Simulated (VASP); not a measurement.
# MgAl2C2 in VASP: a series of runs, part 2 of 2

VASP 6.6.1.

## (4) Single point, PBEsol

INCAR reads:

```
ALGO = Normal
EDIFF = 1E-6
ENCUT = 520
GGA = PS
GGA_COMPAT = F
ISIF = 2
ISMEAR = 0
LASPH = T
LCHARG = T
LELF = T
LREAL = F
LVHAR = T
LWAVE = F
NBANDS = 27
NELM = 120
PREC = Accurate
SIGMA = 0.01
```

KPOINTS reads:

```
k-points
0
Gamma
  3 3 1
```

POSCAR reads:

```
MgAl2C2
1.0
    6.7540000000      0.0000000000      0.0000000000
   -1.6885000000      2.9245680000      0.0000000000
    0.0000000000      0.0000000000      5.8170000000
Mg Al C
2 4 4
Direct
    0.0039718983      0.0160474983     -0.0049743854
    0.5028350505     -0.0004246781      0.0019114664
    0.1617041446      0.6577156011      0.3442896682
    0.3280674587      0.3264783038      0.6563917827
    0.6723833853      0.6669638046      0.3410691078
    0.8316857661      0.3310427386      0.6567930205
    0.1625474715      0.6517913073      0.7257545126
    0.3314314617      0.3236269425      0.2834749871
    0.6666767638      0.6688557079      0.7201983840
    0.8373770353      0.3346955858      0.2787847688
```

Potentials or basis: VASP PAW PBE potentials, release 64 (Mg, Al, C).

Started as:

```
> cat potpaw_PBE.64/Mg/POTCAR potpaw_PBE.64/Al/POTCAR potpaw_PBE.64/C/POTCAR > POTCAR
> mpirun -np 1 vasp_std > vasp.out
```

OUTCAR:

```text
EDIFF = 1E-6
   ENCUT = 520
   GGA = PS
   ISIF = 2
   ISMEAR = 0
   LASPH = T
   LREAL = F
   NELM = 120
   PREC = Accurate

 ion  position               nearest neighbor table
   1  0.004  0.016  0.995-   7 2.43  10 2.52   7 2.54   9 2.54   8 2.55  10 2.59   4 2.73   6 2.76
                             3 2.77   5 2.80   6 2.81   3 2.83   2 3.35   2 3.36   2 3.40   2 3.41
   2  0.503  1.000  0.002-   9 2.53  10 2.53   8 2.55   9 2.55   7 2.56   8 2.57   5 2.78   6 2.78
                             5 2.78   4 2.81   3 2.82   4 2.82   1 3.35   1 3.36   1 3.40   1 3.41
   3  0.162  0.658  0.344-  10 1.93   8 1.98   8 2.00   7 2.22   6 2.65   4 2.66   4 2.67   1 2.77
                             2 2.82   1 2.83   5 3.32   5 3.33
   4  0.328  0.326  0.656-   7 1.96   7 2.01   9 2.02   8 2.17   3 2.66   3 2.67   5 2.72   1 2.73
                             2 2.81   2 2.82   6 3.36   6 3.36
   5  0.672  0.667  0.341-  10 1.97  10 1.99   8 2.02   9 2.21   6 2.65   6 2.67   4 2.72   2 2.78
                             2 2.78   1 2.80   3 3.32   3 3.33
   6  0.832  0.331  0.657-   9 1.97   7 1.98   9 1.99  10 2.20   3 2.65   5 2.65   5 2.67   1 2.76
                             2 2.78   1 2.81   4 3.36   4 3.36
   7  0.163  0.652  0.726-   4 1.96   6 1.98   4 2.01   3 2.22   1 2.43   1 2.54   2 2.56
   8  0.331  0.324  0.283-   3 1.98   3 2.00   5 2.02   4 2.17   2 2.55   1 2.55   2 2.57
   9  0.667  0.669  0.720-   6 1.97   6 1.99   4 2.02   5 2.21   2 2.53   1 2.54   2 2.55
  10  0.837  0.335  0.279-   3 1.93   5 1.97   5 1.99   6 2.20   1 2.52   2 2.53   1 2.59

  Warning from LATTYP: Monoclinic adjustment (A1->A3, A2->A1, A3->A2)!
  LATTYP: Found a simple orthorhombic cell.
 ALAT       =     3.3770001831
 B/A-ratio  =     1.7225347008
 C/A-ratio  =     1.7320507450

  Lattice vectors:

 A1 = (  -1.6885000000,   2.9245680000,   0.0000000000)
 A2 = (   0.0000000000,   0.0000000000,   5.8170000000)
 A3 = (   5.0655000000,   2.9245680000,   0.0000000000)

Analysis of symmetry for initial positions (statically):
=====================================================================
 Subroutine PRICEL returns:
 Original cell was already a primitive cell.

 Routine SETGRP: Setting up the symmetry group for a
 simple orthorhombic supercell.

 Subroutine GETGRP returns: Found  1 space group operations
 (whereof  1 operations were pure point group operations)
 out of a pool of  8 trial point group operations.

The static configuration has the point symmetry C_1 .

Analysis of symmetry for dynamics (positions and initial velocities):
=====================================================================
 Subroutine PRICEL returns:
 Original cell was already a primitive cell.

 Routine SETGRP: Setting up the symmetry group for a
 simple orthorhombic supercell.

 Subroutine GETGRP returns: Found  1 space group operations
 (whereof  1 operations were pure point group operations)
 out of a pool of  8 trial point group operations.

The dynamic configuration has the point symmetry C_1 .

 Subroutine INISYM returns: Found  1 space group operations
 (whereof  1 operations are pure point group operations),
 and found     1 'primitive' translations

----------------------------------------------------------------------------------------

                                     Primitive cell

  volume of cell :     114.9005

[... 67 lines left out ...]
   number of dos      NEDOS =    301   number of ions     NIONS =     10
   total plane-waves  NPLWV =  67200
   dimension x,y,z NGX =    50 NGY =   28 NGZ =   48
   dimension x,y,z NGXF=   100 NGYF=   56 NGZF=   96
   ions per type =               2   4   4
   NGX,Y,Z   is equivalent  to a cutoff of  12.31, 13.78, 13.72 a.u.
   NGXF,Y,Z  is equivalent  to a cutoff of  24.61, 27.57, 27.44 a.u.
 SYSTEM =  unknown system
   PREC   = accura    normal or accurate (medium, high low for compatibility)
   ISTART =      0    job   : 0-new  1-cont  2-samecut
   ICHARG =      2    charge: 1-file 2-atom 10-const
   ISPIN  =      1    spin polarized calculation?
   LNONCOLLINEAR =      F non collinear calculations
   LSORBIT =      F    spin-orbit coupling
   LASPH  =      T    aspherical Exc in radial PAW
   ENCUT  =  520.0 eV  38.22 Ry    6.18 a.u.  12.56  6.28 10.82*2*pi/ulx,y,z
   NELM   =    120;   NELMIN=  2; NELMDL= -5     # of ELM steps
   EDIFF  = 0.1E-05   stopping-criterion for ELM
   LREAL  =      F    real-space projection
   EDIFFG = 0.1E-04   stopping-criterion for IOM
   NSW    =      0    number of steps for IOM
   IBRION =     -1    ionic relax: 0-MD 1-quasi-New 2-CG
   NFREE  =      0    steps in history (QN), initial steepest desc. (CG)
   ISIF   =      2    stress and relaxation
   ISYM   =      2    0-nonsym 1-usesym 2-fastsym
   POTIM  = 0.5000    time-step for ionic-motion
   TEBEG  =    0.0;   TEEND  =   0.0 temperature during run
   PSTRESS=    0.0 pullay stress
   NELECT =      32.0000    total number of electrons
   NUPDOWN=      -1.0000    fix difference up-down
   EMIN   =  10.00;   EMAX   =-10.00  energy-range for DOS
   EFERMI =   0.00;   METHOD = LEGACY
   ISMEAR =     0;   SIGMA  =   0.01  broadening in eV -4-tet -1-fermi 0-gaus
   EFERMI_NEDOS =   21; number of points for ismear=-14 and -15
   IALGO  =     38    algorithm
   IMIX   =      4    mixing-type and parameters
     AMIX     =   0.40;   BMIX     =  1.00
     AMIX_MAG =   1.60;   BMIX_MAG =  1.00
  volume/ion in A,a.u.               =      11.49        77.54
  Fermi-wavevector in a.u.,A,eV,Ry     =   1.069098  2.020302 15.551060  1.142971
  Thomas-Fermi vector in A             =   2.204767
   LORBIT       =      0    0 simple, 1 ext, 2 COOP (PROOUT), +10 PAW based schemes
   GGA     = PS    functional components
   LHFCALC =     F    Hartree Fock is set to
   AEXX    =    0.0000 exact exchange contribution
   IVDW    =     0    specifies the selected vdW correction
   LEPSILON=     F    determine dielectric tensor
   LRPA    =     F    only Hartree local field effects (RPA)
 non-spin polarized calculation
 Gauss-broadening in eV      SIGMA  =   0.01
  energy-cutoff  :      520.00
  volume of cell :      114.90
 maximum number of plane-waves:      3129
 NGX is ok and might be reduce to    50
   NGX = 25   NGY = 13   NGZ = 21

 number of electron      31.9999999 magnetization

 Free energy of the ion-electron system (eV)
  ---------------------------------------------------
  ext. energy  EPLUGINS =         0.00000000
  ---------------------------------------------------
  free energy    TOTEN  =       -59.24432327 eV

  energy without entropy =      -59.24432327  energy(sigma->0) =      -59.24432327

 E-fermi :   6.7773     XC(G=0): -10.8341

 val. band max:        6.6814210419   @ k =   0.3333   0.0000   0.0000
 cond. band min:       8.6038125431   @ k =   0.0000   0.0000   0.0000
 fundamental gap:      1.9223915012
 Fermi energy:         6.7773204061

 k-point     1 :       0.0000    0.0000    0.0000
  band No.  band energies     occupation
      1      -6.6128      2.00000
      2      -4.1359      2.00000
      3      -4.0176      2.00000
      4      -3.1857      2.00000
      5       0.1712      2.00000
      6       0.4082      2.00000
[... 139 lines left out ...]
     26      14.0599      0.00000
     27      14.9176      0.00000

------------------------ aborting loop because EDIFF is reached ----------------------------------------

  FORCE on cell =-STRESS in cart. coord.  units (eV):
  Direction    XX          YY          ZZ          XY          YZ          ZX
  --------------------------------------------------------------------------------------
  -------------------------------------------------------------------------------------
  Total        3.3215879      3.8657064     -5.4488250     -0.7233257      0.1740616      0.4100348
  in kB       46.3163675     53.9035787    -75.9786545    -10.0860853      2.4271228      5.7175430
  external PRESSURE =       8.0804306 kB  Pullay stress =       0.0000000 kB

 VOLUME and BASIS-vectors are now :
 -----------------------------------------------------------------------------
  energy-cutoff  :      520.00
  volume of cell :      114.90
      direct lattice vectors                 reciprocal lattice vectors
     6.754000000  0.000000000  0.000000000     0.148060409  0.085482711  0.000000000
    -1.688500000  2.924568000  0.000000000     0.000000000  0.341930842  0.000000000
     0.000000000  0.000000000  5.817000000     0.000000000  0.000000000  0.171909919

 POSITION                                       TOTAL-FORCE (eV/Angst)
 -----------------------------------------------------------------------------------
     -0.00027      0.04693      5.78806         0.052121     -0.176891      0.135770
      1.70837      2.92333      0.01112        -0.135704     -0.066682     -0.041805
     -0.01840      1.92353      2.00273         0.701819      0.344168      0.706519
      1.66451      0.95481      3.81823         0.635586     -0.081881     -0.839703
      3.41511      1.95058      1.98400        -0.515227     -0.117711      0.940518
      5.05824      0.96816      3.82057        -0.208587     -0.004961     -0.714604
     -0.00270      1.90621      4.22171        -0.013235      0.514888      0.614425
      1.69204      0.94647      1.64897         0.084029      0.225544     -0.782336
      3.37337      1.95611      4.18939        -0.056740     -0.226579      0.763473
      5.09051      0.97884      1.62169        -0.544061     -0.409895     -0.782255
 -----------------------------------------------------------------------------------
    total drift:                                0.000105      0.000042      0.000033

  FREE ENERGIE OF THE ION-ELECTRON SYSTEM (eV)
  ---------------------------------------------------
  free  energy   TOTEN  =       -59.2443232675 eV

  energy  without entropy=      -59.2443232675  energy(sigma->0) =      -59.24432327
```

It took 20 s on 1 thread of Intel Xeon Platinum 8488C (Sapphire Rapids), shared host; peak memory 0.23 GiB.

What came out:

* Free energy: -59.2443 eV
* Pressure: 0.8 GPa
* Largest force: 1.079 eV/Å
* Band gap on the k mesh: 1.92 eV

Forces in eV/Å, atoms in the order of the input:
```
Mg   0.052 -0.177  0.136
Mg  -0.136 -0.067 -0.042
Al   0.702  0.344  0.707
Al   0.636 -0.082 -0.840
Al  -0.515 -0.118  0.941
Al  -0.209 -0.005 -0.715
C   -0.013  0.515  0.614
C    0.084  0.226 -0.782
C   -0.057 -0.227  0.763
C   -0.544 -0.410 -0.782
```

Levels at points of the mesh, in eV from the valence-band top:
```csv
k point,band 13,band 14,band 15,band 16,band 17,band 18,band 19,band 20
"(0.00, 0.00, 0.00)",-1.07,-0.31,-0.28,-0.24,1.92,3.12,4.10,4.60
```

Caveat: the k points lie up to 1.08 Å⁻¹ apart; the PAW data sets were made with another functional, which shifts forces and pressure a little; an odd mesh through Γ misses points on the zone boundary, where band edges can lie.

## (5) Molecular dynamics, PBEsol

INCAR reads:

```
SYSTEM = MgAl2C2
PREC = Normal ; ENCUT = 440
EDIFF = 1E-5 ; ISMEAR = 0
SIGMA = 0.01 ; LREAL = .FALSE.
LASPH = .TRUE. ; NELM = 120
ALGO = Normal ; ISIF = 2
LWAVE = .FALSE. ; LCHARG = .FALSE.
GGA = PS ; IBRION = 0
NSW = 12 ; POTIM = 2.0
TEBEG = 100.0 ; TEEND = 100.0
ISYM = 0 ; NELMIN = 4
RANDOM_SEED = 251 0 0 ; MDALGO = 3
LANGEVIN_GAMMA = 20 20 20 ; GGA_COMPAT = .FALSE.
MAXMIX = 40
```

KPOINTS reads:

```
regular mesh
0
G
  3 3 1
  0 0 0
```

POSCAR reads:

```
MgAl2C2
1.0
    6.7540000000      0.0000000000      0.0000000000
   -1.6885000000      2.9245680000      0.0000000000
    0.0000000000      0.0000000000      5.8170000000
Mg Al C
2 4 4
Direct
    0.0000000000      0.0000000000      0.0000000000
    0.5000000000      0.0000000000      0.0000000000
    0.1666666667      0.6666666667      0.3773000000
    0.3333333333      0.3333333333      0.6227000000
    0.6666666667      0.6666666667      0.3773000000
    0.8333333333      0.3333333333      0.6227000000
    0.1666666667      0.6666666667      0.7346000000
    0.3333333333      0.3333333333      0.2654000000
    0.6666666667      0.6666666667      0.7346000000
    0.8333333333      0.3333333333      0.2654000000
```

Potentials or basis: VASP PAW PBE potentials, release 64 (Mg, Al, C).

Started as:

```
> cat potpaw_PBE.64/Mg/POTCAR potpaw_PBE.64/Al/POTCAR potpaw_PBE.64/C/POTCAR > POTCAR
> mpirun -np 1 vasp_std > vasp.out
```

OUTCAR:

```text
SYSTEM = MgAl2C2
   PREC = Normal
   ENCUT = 440
   EDIFF = 1E-5
   ISMEAR = 0
   LREAL = .FALSE.
   LASPH = .TRUE.
   NELM = 120
   ISIF = 2
   GGA = PS
   IBRION = 0
   NSW = 12
   POTIM = 2.0
   TEBEG = 100.0
   ISYM = 0
   NELMIN = 4

 ion  position               nearest neighbor table
   1  0.000  0.000  0.000-   8 2.49   9 2.49   7 2.49  10 2.49   7 2.49  10 2.49   5 2.94   4 2.94
                             6 2.94   3 2.94   6 2.94   3 2.94   2 3.38   2 3.38   2 3.38   2 3.38
   2  0.500  0.000  0.000-   7 2.49  10 2.49   9 2.49   8 2.49   9 2.49   8 2.49   6 2.94   3 2.94
                             4 2.94   5 2.94   4 2.94   5 2.94   1 3.38   1 3.38   1 3.38   1 3.38
   3  0.167  0.667  0.377-   8 2.06  10 2.06   8 2.06   7 2.08   4 2.42   6 2.42   4 2.42   2 2.94
                             1 2.94   1 2.94
   4  0.333  0.333  0.623-   7 2.06   9 2.06   7 2.06   8 2.08   3 2.42   5 2.42   3 2.42   1 2.94
                             2 2.94   2 2.94
   5  0.667  0.667  0.377-  10 2.06   8 2.06  10 2.06   9 2.08   6 2.42   4 2.42   6 2.42   1 2.94
                             2 2.94   2 2.94
   6  0.833  0.333  0.623-   9 2.06   7 2.06   9 2.06  10 2.08   5 2.42   3 2.42   5 2.42   2 2.94
                             1 2.94   1 2.94
   7  0.167  0.667  0.735-   4 2.06   6 2.06   4 2.06   3 2.08   2 2.49   1 2.49   1 2.49
   8  0.333  0.333  0.265-   3 2.06   5 2.06   3 2.06   4 2.08   1 2.49   2 2.49   2 2.49
   9  0.667  0.667  0.735-   6 2.06   4 2.06   6 2.06   5 2.08   1 2.49   2 2.49   2 2.49
  10  0.833  0.333  0.265-   5 2.06   3 2.06   5 2.06   6 2.08   2 2.49   1 2.49   1 2.49

IMPORTANT INFORMATION: All symmetrisations will be switched off!
NOSYMM: (Re-)initialisation of all symmetry stuff for point group C_1.

[... 291 lines left out ...]
% ion-electron   TOTEN  =       -58.546167  see above
  kinetic energy EKIN   =         0.234087
  kin. lattice  EKIN_LAT=         0.000000  (temperature  181.10 K)
  nose potential ES     =         0.000000
  nose kinetic   EPS    =         0.000000
  ---------------------------------------------------
  total energy   ETOTAL =       -58.312080 eV

[... ionic steps 4 to 9 ...]

--------------------------------------- Ionic step       10  -------------------------------------------

 number of electron      31.9999999 magnetization

------------------------ aborting loop because EDIFF is reached ----------------------------------------
[... 103 lines left out ...]
--------------------------------------- Ionic step       12  -------------------------------------------

 number of electron      32.0000001 magnetization

 Free energy of the ion-electron system (eV)
  ---------------------------------------------------
  ext. energy  EPLUGINS =         0.00000000
  ---------------------------------------------------
  free energy    TOTEN  =       -59.29263933 eV

  energy without entropy =      -59.29263933  energy(sigma->0) =      -59.29263933

 E-fermi :   6.7138     XC(G=0): -10.8316

 val. band max:        6.6582967300   @ k =   0.3333   0.0000   0.0000
 cond. band min:       8.5752197523   @ k =   0.0000   0.0000   0.0000
 fundamental gap:      1.9169230224
 Fermi energy:         6.7137641268

 k-point     1 :       0.0000    0.0000    0.0000
  band No.  band energies     occupation
      1      -6.6421      2.00000
      2      -4.1362      2.00000
      3      -4.0507      2.00000
      4      -3.1831      2.00000
      5       0.1760      2.00000
      6       0.3671      2.00000
[... 157 lines left out ...]
  ENERGY OF THE ELECTRON-ION-THERMOSTAT SYSTEM (eV)
  ---------------------------------------------------
% ion-electron   TOTEN  =       -59.292639  see above
  kinetic energy EKIN   =         0.560255
  kin. lattice  EKIN_LAT=         0.000000  (temperature  433.43 K)
  nose potential ES     =         0.000000
  nose kinetic   EPS    =         0.000000
  ---------------------------------------------------
  total energy   ETOTAL =       -58.732385 eV
```

OSZICAR:

```text
N       E                     dE             d eps       ncg     rms          rms(c)
DAV:   1     0.770666567326E+02    0.77067E+02   -0.12782E+04   220   0.110E+03
[... 75 lines left out ...]
     11 T=   538. E= -.58636988E+02 F= -.59333054E+02 E0= -.59333054E+02  EK= 0.69607E+00 SP= 0.00E+00 SK= 0.00E+00
       N       E                     dE             d eps       ncg     rms          rms(c)
DAV:   1    -0.592923231940E+02    0.40734E-01   -0.10011E-01   232   0.240E+00    0.601E-02
DAV:   2    -0.592926435582E+02   -0.32036E-03   -0.49389E-03   262   0.451E-01    0.308E-02
DAV:   3    -0.592926515809E+02   -0.80226E-05   -0.19096E-04   256   0.824E-02    0.261E-02
DAV:   4    -0.592926388322E+02    0.12749E-04   -0.53703E-05   260   0.437E-02    0.865E-03
DAV:   5    -0.592926393321E+02   -0.49991E-06   -0.18258E-05   140   0.262E-02
     12 T=   433. E= -.58732385E+02 F= -.59292639E+02 E0= -.59292639E+02  EK= 0.56025E+00 SP= 0.00E+00 SK= 0.00E+00
```

CONTCAR:

```text
MgAl2C2
   1.00000000000000
     6.7539999999999996    0.0000000000000000    0.0000000000000000
    -1.6884999999999999    2.9245679999999998    0.0000000000000000
     0.0000000000000000    0.0000000000000000    5.8170000000000002
  Mg              Al              C
     2     4     4
Direct
    -0.0034144691215091   -0.0243951860955274    0.0009395799583460
     0.5046553153780307   -0.0099515886944255   -0.0013986119173280
[... 20 lines left out ...]
           1
   2.00000000000000
  0.10000000E+01  0.00000000E+00  0.00000000E+00  0.00000000E+00
  0.99646180E+00  0.97464113E+00  0.93263662E-03
  0.50533393E+00  0.98963130E+00  0.99863494E+00
  0.16828858E+00  0.66735698E+00  0.34460970E+00
  0.33617061E+00  0.33388927E+00  0.65724551E+00
  0.66367042E+00  0.65591178E+00  0.33668300E+00
  0.82785597E+00  0.33035393E+00  0.65221277E+00
[... 22 lines left out ...]
  0.00000000E+00  0.00000000E+00  0.00000000E+00
  0.00000000E+00  0.00000000E+00  0.00000000E+00
```

Run time: 46 s. Hardware: 1 thread of Intel Xeon Platinum 8488C (Sapphire Rapids), shared host; peak memory 0.18 GiB.

Step by step:
| step | potential energy change (eV) | largest force (eV/Å) | pressure (GPa) | volume (Å³) | temperature (K) |
| --- | --- | --- | --- | --- | --- |
| 1 | 0.0000 | 3.1397 | 0.19 | 114.90 | 95 |
| 2 | -0.0386 | 3.1428 | 0.11 | 114.90 | 119 |
| 3 | -0.1237 | 3.0533 | 0.01 | 114.90 | 181 |
| 4 | -0.2579 | 2.8594 | -0.07 | 114.90 | 272 |
| 5 | -0.4132 | 2.5641 | -0.19 | 114.90 | 374 |
| 6 | -0.5743 | 2.1946 | -0.29 | 114.90 | 480 |
| 7 | -0.7188 | 1.8077 | -0.32 | 114.90 | 570 |
| 8 | -0.8300 | 1.4157 | -0.26 | 114.90 | 628 |
| 9 | -0.9004 | 1.1791 | -0.09 | 114.90 | 630 |
| 10 | -0.9258 | 1.0576 | 0.15 | 114.90 | 606 |
| 11 | -0.9105 | 1.0320 | 0.40 | 114.90 | 538 |
| 12 | -0.8701 | 1.0525 | 0.62 | 114.90 | 433 |

Caveat: the k points lie up to 1.08 Å⁻¹ apart; the cutoff is under 1.25 times the usual one of these potentials, so pressure, stress and relaxed cells hold a basis-set (Pulay) error; the PAW data sets were made with another functional, which shifts forces and pressure a little.

## (6) Summary

| task | cell | cutoff (eV) | gap on the mesh (eV) | pressure (GPa) | largest force (eV/Å) |
| --- | --- | --- | --- | --- | --- |
| single point | as given, atomic positions A | 520 | 1.86 | 0.2 | 2.43 |
| single point | as given, atomic positions B | 520 | 1.98 | 0.5 | 1.06 |
| single point | as given, atomic positions C | 520 | 1.92 | 0.8 | 1.08 |
| molecular dynamics | as given, atomic positions D | 440 | - | - | - |

Alike in all rows: level PBEsol; potentials or basis VASP PAW PBE potentials, release 64 (Mg, Al, C); no spin polarisation; k mesh 3 × 3 × 1; smearing gaussian 0.01 eV.

Caveats: all runs use coarse meshes; the PAW data sets were made with another functional, which shifts forces and pressure a little; an odd mesh through Γ misses points on the zone boundary, where band edges can lie (at least some runs); the cutoff is under 1.25 times the usual one of these potentials, so pressure, stress and relaxed cells hold a basis-set (Pulay) error (at least some runs).

Total energies depend on the potentials used, so only differences within one code and one set of settings carry meaning.
